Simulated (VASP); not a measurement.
# Sr2ZnBi2 (P-6m2) in VASP: notebook

Runs on Sr2ZnBi2. Level: PBEsol. Tasks: single point.

Program: VASP 6.6.1. These are calculated values, not measurements. Logs are shortened: lines on timing, memory, paths and dates and some standing lists are left out, and cuts for length are marked.

### Step 1. The cell of the first run

Symmetry: P-6m2, No. 187, hexagonal system. Conventional cell: a = 4.837 Å, b = 4.837 Å, c = 8.837 Å, α = 90.00°, β = 90.00°, γ = 120.00°. Within 4.4 Å of Sr (site symmetry 3m) lie 6 Bi at 3.38 to 3.76 Å and 3 Zn at 3.76 Å and 1 Sr at 3.82 Å. Zn (site symmetry -6m2) has 3 Bi at 2.79 Å and 6 Sr at 3.76 Å within 3.8 Å. Within 4.5 Å of Bi (site symmetry -6m2) lie 6 Sr at 3.38 Å and 2 Zn at 4.42 Å. Within 3.8 Å of Bi (site symmetry -6m2) lie 3 Zn at 2.79 Å and 6 Sr at 3.76 Å.

### Step 2. Single point, PBEsol

INCAR reads:

```
SYSTEM = Sr2ZnBi2
PREC = Accurate ; ENCUT = 520
EDIFF = 1E-7 ; ISMEAR = 0
SIGMA = 0.1 ; LREAL = .False.
LASPH = .True. ; NELM = 100
ALGO = Normal ; ISIF = 2
LWAVE = .False. ; LCHARG = .False.
GGA = PS ; NBANDS = 39
```

KPOINTS reads:

```
Automatic mesh
0
Gamma
  9 9 4
  0 0 0
```

POSCAR reads:

```
Sr2ZnBi2
1.0
    4.8366627261      0.0000000000      0.0000000000
   -2.4183313631      4.1886727904      0.0000000000
    0.0000000000      0.0000000000      8.8371930000
Sr Zn Bi
2 1 2
Direct
    0.3333333300      0.6666666700      0.7158590000
    0.3333333300      0.6666666700      0.2841410000
    0.0000000000      0.0000000000      0.0000000000
    0.0000000000      0.0000000000      0.5000000000
    0.6666666700      0.3333333300      0.0000000000
```

Potentials or basis: VASP PAW PBE potentials, release 64 (Sr_sv, Zn, Bi_d).

Run with:

```sh
> cat potpaw_PBE.64/Sr_sv/POTCAR potpaw_PBE.64/Zn/POTCAR potpaw_PBE.64/Bi_d/POTCAR > POTCAR
> mpirun -np 1 vasp_std > vasp.out
```

OUTCAR:

```text
SYSTEM = Sr2ZnBi2
   PREC = Accurate
   ENCUT = 520
   EDIFF = 1E-7
   ISMEAR = 0
   LREAL = .False.
   LASPH = .True.
   NELM = 100
   ISIF = 2
   GGA = PS

 ion  position               nearest neighbor table
   1  0.333  0.667  0.716-   4 3.38   4 3.38   4 3.38   5 3.76   3 3.76   5 3.76   3 3.76   3 3.76
                             5 3.76   2 3.82   2 5.02
   2  0.333  0.667  0.284-   4 3.38   4 3.38   4 3.38   5 3.76   3 3.76   5 3.76   3 3.76   3 3.76
                             5 3.76   1 3.82   1 5.02
   3  0.000  0.000  0.000-   5 2.79   5 2.79   5 2.79   1 3.76   2 3.76   1 3.76   2 3.76   1 3.76
                             2 3.76
   4  0.000  0.000  0.500-   1 3.38   2 3.38   1 3.38   2 3.38   1 3.38   2 3.38
   5  0.667  0.333  0.000-   3 2.79   3 2.79   3 2.79   2 3.76   1 3.76   2 3.76   1 3.76   1 3.76
                             2 3.76

  LATTYP: Found a hexagonal cell.
 ALAT       =     4.8366627261
 C/A-ratio  =     1.8271261612

  Lattice vectors:

 A1 = (   4.8366627261,   0.0000000000,   0.0000000000)
 A2 = (  -2.4183313631,   4.1886727904,   0.0000000000)
 A3 = (   0.0000000000,   0.0000000000,   8.8371930000)

Analysis of symmetry for initial positions (statically):
=====================================================================
 Subroutine PRICEL returns:
 Original cell was already a primitive cell.

 Routine SETGRP: Setting up the symmetry group for a
 hexagonal supercell.

 Subroutine GETGRP returns: Found 12 space group operations
 (whereof 12 operations were pure point group operations)
 out of a pool of 24 trial point group operations.

The static configuration has the point symmetry D_3h.

Analysis of symmetry for dynamics (positions and initial velocities):
=====================================================================
 Subroutine PRICEL returns:
 Original cell was already a primitive cell.

 Routine SETGRP: Setting up the symmetry group for a
 hexagonal supercell.

 Subroutine GETGRP returns: Found 12 space group operations
 (whereof 12 operations were pure point group operations)
 out of a pool of 24 trial point group operations.

The dynamic configuration has the point symmetry D_3h.

 Subroutine INISYM returns: Found 12 space group operations
 (whereof 12 operations are pure point group operations),
 and found     1 'primitive' translations

----------------------------------------------------------------------------------------
[... 100 lines left out ...]
   LREAL  =      F    real-space projection
   EDIFFG = 0.1E-05   stopping-criterion for IOM
   NSW    =      0    number of steps for IOM
   IBRION =     -1    ionic relax: 0-MD 1-quasi-New 2-CG
   NFREE  =      0    steps in history (QN), initial steepest desc. (CG)
   ISIF   =      2    stress and relaxation
   ISYM   =      2    0-nonsym 1-usesym 2-fastsym
   POTIM  = 0.5000    time-step for ionic-motion
   TEBEG  =    0.0;   TEEND  =   0.0 temperature during run
   PSTRESS=    0.0 pullay stress
   NELECT =      62.0000    total number of electrons
   NUPDOWN=      -1.0000    fix difference up-down
   EMIN   =  10.00;   EMAX   =-10.00  energy-range for DOS
   EFERMI =   0.00;   METHOD = LEGACY
   ISMEAR =     0;   SIGMA  =   0.10  broadening in eV -4-tet -1-fermi 0-gaus
   EFERMI_NEDOS =   21; number of points for ismear=-14 and -15
   IALGO  =     38    algorithm
   IMIX   =      4    mixing-type and parameters
     AMIX     =   0.40;   BMIX     =  1.00
     AMIX_MAG =   1.60;   BMIX_MAG =  1.00
  volume/ion in A,a.u.               =      35.81       241.64
  Fermi-wavevector in a.u.,A,eV,Ry     =   1.149635  2.172495 17.982276  1.321660
  Thomas-Fermi vector in A             =   2.286303
   LORBIT       =      0    0 simple, 1 ext, 2 COOP (PROOUT), +10 PAW based schemes
   GGA     = PS    functional components
   LHFCALC =     F    Hartree Fock is set to
   AEXX    =    0.0000 exact exchange contribution
   IVDW    =     0    specifies the selected vdW correction
   LEPSILON=     F    determine dielectric tensor
   LRPA    =     F    only Hartree local field effects (RPA)
 non-spin polarized calculation
 Gauss-broadening in eV      SIGMA  =   0.10
  energy-cutoff  :      520.00
  volume of cell :      179.03
 maximum number of plane-waves:      4875
 NGX is ok and might be reduce to    36
   NGX = 17   NGY = 17   NGZ = 33

 number of electron      62.0000027 magnetization

 Free energy of the ion-electron system (eV)
  ---------------------------------------------------
  ext. energy  EPLUGINS =         0.00000000
  ---------------------------------------------------
  free energy    TOTEN  =       -16.71263162 eV

  energy without entropy =      -16.69760414  energy(sigma->0) =      -16.70511788

 E-fermi :   3.1948     XC(G=0):  -8.8843

 val. band max:        3.1684932673   @ k =   0.1111   0.0000   0.5000
 cond. band min:       3.1978816916   @ k =   0.1111   0.0000   0.5000
 fundamental gap:      0.0293884243
 Fermi energy:         3.1948264661

 k-point     1 :       0.0000    0.0000    0.0000
  band No.  band energies     occupation
      1     -32.3355      2.00000
      2     -32.3248      2.00000
      3     -19.3434      2.00000
      4     -19.3434      2.00000
      5     -19.2423      2.00000
      6     -19.2423      2.00000
[... 997 lines left out ...]
     38       6.9826      0.00000
     39       7.3285      0.00000

 [... further k-points ...]

------------------------ aborting loop because EDIFF is reached ----------------------------------------

  FORCE on cell =-STRESS in cart. coord.  units (eV):
  Direction    XX          YY          ZZ          XY          YZ          ZX
  --------------------------------------------------------------------------------------
  -------------------------------------------------------------------------------------
  Total       -2.5476964     -2.5476964     -1.4225250      0.0000000      0.0000000      0.0000000
  in kB      -22.7993086    -22.7993086    -12.7301615      0.0000000      0.0000000      0.0000000
  external PRESSURE =     -19.4429262 kB  Pullay stress =       0.0000000 kB

 VOLUME and BASIS-vectors are now :
 -----------------------------------------------------------------------------
  energy-cutoff  :      520.00
  volume of cell :      179.03
      direct lattice vectors                 reciprocal lattice vectors
     4.836662726  0.000000000  0.000000000     0.206754131  0.119369553  0.000000000
    -2.418331363  4.188672790  0.000000000     0.000000000  0.238739107  0.000000000
     0.000000000  0.000000000  8.837193000     0.000000000  0.000000000  0.113158103

 POSITION                                       TOTAL-FORCE (eV/Angst)
 -----------------------------------------------------------------------------------
     -0.00000      2.79245      6.32618        -0.000000      0.000000      0.093027
     -0.00000      2.79245      2.51101         0.000000      0.000000     -0.093027
      0.00000      0.00000      0.00000        -0.000000      0.000000      0.000000
      0.00000      0.00000      4.41860        -0.000000      0.000000      0.000000
      2.41833      1.39622      0.00000        -0.000000      0.000000      0.000000
 -----------------------------------------------------------------------------------
    total drift:                                0.000013     -0.000008     -0.000000

  FREE ENERGIE OF THE ION-ELECTRON SYSTEM (eV)
  ---------------------------------------------------
  free  energy   TOTEN  =       -16.7126316168 eV

  energy  without entropy=      -16.6976041399  energy(sigma->0) =      -16.70511788
```

stdout:

```text
POSCAR found type information on POSCAR SrZnBi
 POSCAR found :  3 types and       5 ions
 scaLAPACK will be used
 -----------------------------------------------------------------------------
|                                                                             |
|                                                                             |
|     You enforced a specific xc type in the INCAR file but a different       |
|     I HOPE YOU KNOW WHAT YOU ARE DOING!                                     |
|                                                                             |
 -----------------------------------------------------------------------------

 LDA part: xc-table for (Slater+PW92), standard interpolation
 POSCAR, INCAR and KPOINTS ok, starting setup
 FFT: planning ... GRIDC
 FFT: planning ... GRID_SOFT
 FFT: planning ... GRID
 WAVECAR not read
 entering main loop
```

Run time: 2.8 min. Hardware: 1 thread of AMD EPYC 9R45 (Zen 5), shared host; peak memory 0.4 GiB.

What came out:

```
Free energy            : -16.7126 eV
Pressure               : -1.9 GPa
Largest force          : 0.093 eV/Å
Band gap on the k mesh : zero (bands 31 and 32 overlap by 0.36 eV)
```

Forces in eV/Å, atoms in the order of the input:
```
Sr   0.000  0.000  0.093
Sr   0.000  0.000 -0.093
Zn   0.000  0.000  0.000
Bi   0.000  0.000  0.000
Bi   0.000  0.000  0.000
```

Levels at points of the mesh, in eV from the Fermi level:
```tsv
k point	band 27	band 28	band 29	band 30	band 31	band 32	band 33	band 34	band 35	band 36
(0.00, 0.00, 0.00)	-1.66	-1.11	-1.11	-0.21	0.26	0.26	1.32	1.97	1.97	2.08
(0.00, 0.00, 0.50)	-2.23	-1.02	-1.02	-0.97	0.04	0.04	2.16	2.16	2.26	3.05
```

Caveat: the PAW data sets were made with another functional, which shifts forces and pressure a little; spin-orbit coupling is left out, which moves the levels of the heavy elements.

### Step 3. Single point, PBEsol (strained)

INCAR reads:

```
  ALGO = Normal
  EDIFF = 1E-7
  ENCUT = 520
  GGA = PS
  ISIF = 2
  ISMEAR = 0
  LASPH = T
  LCHARG = F
  LREAL = F
  LWAVE = F
  NBANDS = 39
  NELM = 100
  PREC = Accurate
  SIGMA = 0.1
```

KPOINTS reads:

```
k-points
0
Gamma
  9 9 4
```

POSCAR reads:

```
Sr2ZnBi2
1.0
    4.7983079907      0.0000000000      0.0000000000
   -2.3991539954      4.1554566151      0.0000000000
    0.0000000000      0.0000000000      9.0322298495
Sr Zn Bi
2 1 2
Direct
    0.3333333333      0.6666666667      0.7051238797
    0.3333333333      0.6666666667      0.2948761203
    0.0000000000      0.0000000000      0.0000000000
    0.0000000000      0.0000000000      0.5000000000
    0.6666666667      0.3333333333      0.0000000000
```

Potentials or basis: VASP PAW PBE potentials, release 64 (Sr_sv, Zn, Bi_d).

Run with:

```sh
> cat potpaw_PBE.64/Sr_sv/POTCAR potpaw_PBE.64/Zn/POTCAR potpaw_PBE.64/Bi_d/POTCAR > POTCAR
> mpirun -np 1 vasp_std > vasp.out
```

It took 2.9 min on 1 thread of AMD EPYC 9R45 (Zen 5), shared host; peak memory 0.41 GiB.

Results (log left out):

```yaml
Free_energy: -16.6796 eV
Pressure: -1.6 GPa
Largest_force: 0.332 eV/Å
Band_gap_on_the_k_mesh: zero (bands 31 and 32 overlap by 0.19 eV)
```

Forces in eV/Å, atoms in the order of the input:
```
Sr   0.000  0.000  0.332
Sr   0.000  0.000 -0.332
Zn   0.000  0.000  0.000
Bi   0.000  0.000  0.000
Bi   0.000  0.000  0.000
```

Stress tensor (GPa, compression positive):
```
-1.84  0.00  0.00
 0.00 -1.84  0.00
 0.00  0.00 -1.11
```

Levels at points of the mesh, in eV from the Fermi level:
| k point | band 29 | band 30 | band 31 | band 32 | band 33 | band 34 |
| --- | --- | --- | --- | --- | --- | --- |
| (0.00, 0.00, 0.00) | -1.03 | -0.45 | 0.16 | 0.16 | 1.24 | 2.08 |
| (0.00, 0.00, 0.50) | -0.95 | -0.95 | -0.03 | -0.03 | 2.14 | 2.35 |

Caveat: the cell differs from its parent crystal (strained); the PAW data sets were made with another functional, which shifts forces and pressure a little; spin-orbit coupling is left out, which moves the levels of the heavy elements.

### Step 4. Single point, PBEsol (strained)

INCAR reads:

```
SYSTEM = Sr2ZnBi2
  PREC = Accurate
  ENCUT = 520
  EDIFF = 1E-6
  ISMEAR = 0
  SIGMA = 0.1
  LREAL = .False.
  LASPH = .True.
  NELM = 100
  ALGO = Normal
  ISIF = 2
  LWAVE = .False.
  LCHARG = .False.
  GGA = PS
  NBANDS = 39
```

KPOINTS reads:

```
regular mesh
0
Gamma
  9 9 4
  0 0 0
```

POSCAR reads:

```
Sr2ZnBi2
1.0
    4.7171004235      0.0000000000      0.0000000000
   -2.3585502118      4.0851287990      0.0000000000
    0.0000000000      0.0000000000      9.1489691690
Sr Zn Bi
2 1 2
Direct
    0.3333333333      0.6666666667      0.7104914399
    0.3333333333      0.6666666667      0.2895085601
    0.0000000000      0.0000000000      0.0000000000
    0.0000000000      0.0000000000      0.5000000000
    0.6666666667      0.3333333333      0.0000000000
```

Potentials or basis: VASP PAW PBE potentials, release 64 (Sr_sv, Zn, Bi_d).

Run with:

```sh
> cat potpaw_PBE.64/Sr_sv/POTCAR potpaw_PBE.64/Zn/POTCAR potpaw_PBE.64/Bi_d/POTCAR > POTCAR
> mpirun -np 1 vasp_std > vasp.out
```

OUTCAR:

```text
SYSTEM = Sr2ZnBi2
   PREC = Accurate
   ENCUT = 520
   EDIFF = 1E-6
   ISMEAR = 0
   LREAL = .False.
   LASPH = .True.
   NELM = 100
   ISIF = 2
   GGA = PS

 ion  position               nearest neighbor table
   1  0.333  0.667  0.710-   4 3.34   4 3.34   4 3.34   5 3.80   3 3.80   5 3.80   3 3.80   3 3.80
                             5 3.80   2 3.85
   2  0.333  0.667  0.290-   4 3.34   4 3.34   4 3.34   5 3.80   3 3.80   5 3.80   3 3.80   3 3.80
                             5 3.80   1 3.85
   3  0.000  0.000  0.000-   5 2.72   5 2.72   5 2.72   1 3.80   2 3.80   1 3.80   2 3.80   1 3.80
                             2 3.80
   4  0.000  0.000  0.500-   1 3.34   2 3.34   1 3.34   2 3.34   1 3.34   2 3.34
   5  0.667  0.333  0.000-   3 2.72   3 2.72   3 2.72   2 3.80   1 3.80   2 3.80   1 3.80   1 3.80
                             2 3.80

  LATTYP: Found a hexagonal cell.
 ALAT       =     4.7171004235
 C/A-ratio  =     1.9395324135

  Lattice vectors:

 A1 = (   4.7171004235,   0.0000000000,   0.0000000000)
 A2 = (  -2.3585502118,   4.0851287990,   0.0000000000)
 A3 = (   0.0000000000,   0.0000000000,   9.1489691690)

Analysis of symmetry for initial positions (statically):
=====================================================================
 Subroutine PRICEL returns:
 Original cell was already a primitive cell.

 Routine SETGRP: Setting up the symmetry group for a
 hexagonal supercell.

 Subroutine GETGRP returns: Found 12 space group operations
 (whereof 12 operations were pure point group operations)
 out of a pool of 24 trial point group operations.

The static configuration has the point symmetry D_3h.

Analysis of symmetry for dynamics (positions and initial velocities):
=====================================================================
 Subroutine PRICEL returns:
 Original cell was already a primitive cell.

 Routine SETGRP: Setting up the symmetry group for a
 hexagonal supercell.

 Subroutine GETGRP returns: Found 12 space group operations
 (whereof 12 operations were pure point group operations)
[... 131 lines left out ...]
  Thomas-Fermi vector in A             =   2.292175
   LORBIT       =      0    0 simple, 1 ext, 2 COOP (PROOUT), +10 PAW based schemes
   GGA     = PS    functional components
   LHFCALC =     F    Hartree Fock is set to
   AEXX    =    0.0000 exact exchange contribution
   IVDW    =     0    specifies the selected vdW correction
   LEPSILON=     F    determine dielectric tensor
   LRPA    =     F    only Hartree local field effects (RPA)
 non-spin polarized calculation
 Gauss-broadening in eV      SIGMA  =   0.10
  energy-cutoff  :      520.00
  volume of cell :      176.30
 maximum number of plane-waves:      4786
 NGX is ok and might be reduce to    36
   NGX = 17   NGY = 17   NGZ = 35

 number of electron      61.9999999 magnetization

 Free energy of the ion-electron system (eV)
  ---------------------------------------------------
  ext. energy  EPLUGINS =         0.00000000
  ---------------------------------------------------
  free energy    TOTEN  =       -16.72701305 eV

  energy without entropy =      -16.71465374  energy(sigma->0) =      -16.72083340

 E-fermi :   3.4754     XC(G=0):  -8.9346

 val. band max:        3.4574592358   @ k =   0.1111   0.0000   0.5000
 cond. band min:       3.4925583255   @ k =   0.0000   0.0000   0.5000
 fundamental gap:      0.0350990897
 Fermi energy:         3.4754466818

 k-point     1 :       0.0000    0.0000    0.0000
  band No.  band energies     occupation
      1     -32.1627      2.00000
      2     -32.1531      2.00000
      3     -19.2920      2.00000
      4     -19.2920      2.00000
      5     -19.1995      2.00000
      6     -19.1995      2.00000
[... 997 lines left out ...]
     38       7.1758      0.00000
     39       7.2948      0.00000

 [... further k-points ...]

------------------------ aborting loop because EDIFF is reached ----------------------------------------

  FORCE on cell =-STRESS in cart. coord.  units (eV):
  Direction    XX          YY          ZZ          XY          YZ          ZX
  --------------------------------------------------------------------------------------
  -------------------------------------------------------------------------------------
  Total       -0.7252018     -0.7252018     -1.9531167      0.0000000     -0.0000000      0.0000000
  in kB       -6.5904703     -6.5904703    -17.7494845      0.0000000     -0.0000000      0.0000000
  external PRESSURE =     -10.3101417 kB  Pullay stress =       0.0000000 kB

 VOLUME and BASIS-vectors are now :
 -----------------------------------------------------------------------------
  energy-cutoff  :      520.00
  volume of cell :      176.30
      direct lattice vectors                 reciprocal lattice vectors
     4.717100423  0.000000000  0.000000000     0.211994639  0.122395162  0.000000000
    -2.358550212  4.085128799  0.000000000     0.000000000  0.244790323  0.000000000
     0.000000000  0.000000000  9.148969169     0.000000000  0.000000000  0.109301931

 POSITION                                       TOTAL-FORCE (eV/Angst)
 -----------------------------------------------------------------------------------
     -0.00000      2.72342      6.50026        -0.000000      0.000000      0.103733
     -0.00000      2.72342      2.64870        -0.000000      0.000000     -0.103733
      0.00000      0.00000      0.00000         0.000000     -0.000000      0.000000
      0.00000      0.00000      4.57448        -0.000000      0.000000      0.000000
      2.35855      1.36171      0.00000         0.000000      0.000000      0.000000
 -----------------------------------------------------------------------------------
    total drift:                               -0.000001      0.000000      0.000000

  FREE ENERGIE OF THE ION-ELECTRON SYSTEM (eV)
  ---------------------------------------------------
  free  energy   TOTEN  =       -16.7270130546 eV

  energy  without entropy=      -16.7146537442  energy(sigma->0) =      -16.72083340
```

It took 2.5 min on 1 thread of AMD EPYC 9R45 (Zen 5), shared host; peak memory 0.4 GiB.

Results:

```yaml
Free_energy: -16.7270 eV
Pressure: -1.0 GPa
Largest_force: 0.104 eV/Å
Band_gap_on_the_k_mesh: zero (bands 31 and 32 overlap by 0.29 eV)
```

Forces in eV/Å, atoms in the order of the input:
```
Sr   0.000  0.000  0.104
Sr   0.000  0.000 -0.104
Zn   0.000  0.000  0.000
Bi   0.000  0.000  0.000
Bi   0.000  0.000  0.000
```

Caveat: the cell differs from its parent crystal (strained); the PAW data sets were made with another functional, which shifts forces and pressure a little; spin-orbit coupling is left out, which moves the levels of the heavy elements.

### Step 5. Overview

| cell | gap on the mesh (eV) | pressure (GPa) | largest force (eV/Å) |
| --- | --- | --- | --- |
| a = 4.837, b = 4.837, c = 8.837 Å, angles 90.0, 90.0, 120.0°, 5 atoms, atomic positions A | none | -1.9 | 0.09 |
| a = 4.798, b = 4.798, c = 9.032 Å, angles 90.0, 90.0, 120.0°, 5 atoms, atomic positions B | none | -1.6 | 0.33 |
| a = 4.717, b = 4.717, c = 9.149 Å, angles 90.0, 90.0, 120.0°, 5 atoms, atomic positions C | none | -1.0 | 0.10 |

Alike in all rows: task single point; level PBEsol; potentials or basis VASP PAW PBE potentials, release 64 (Sr_sv, Zn, Bi_d); no spin polarisation; k mesh 9 × 9 × 4; cutoff (eV) 520; smearing gaussian 0.1 eV.

Caveats: the PAW data sets were made with another functional, which shifts forces and pressure a little; spin-orbit coupling is left out, which moves the levels of the heavy elements.

Total energies depend on the potentials used, so only differences within one code and one set of settings carry meaning.

The gap in the log of VASP goes by the Fermi energy; the results here count the filled bands.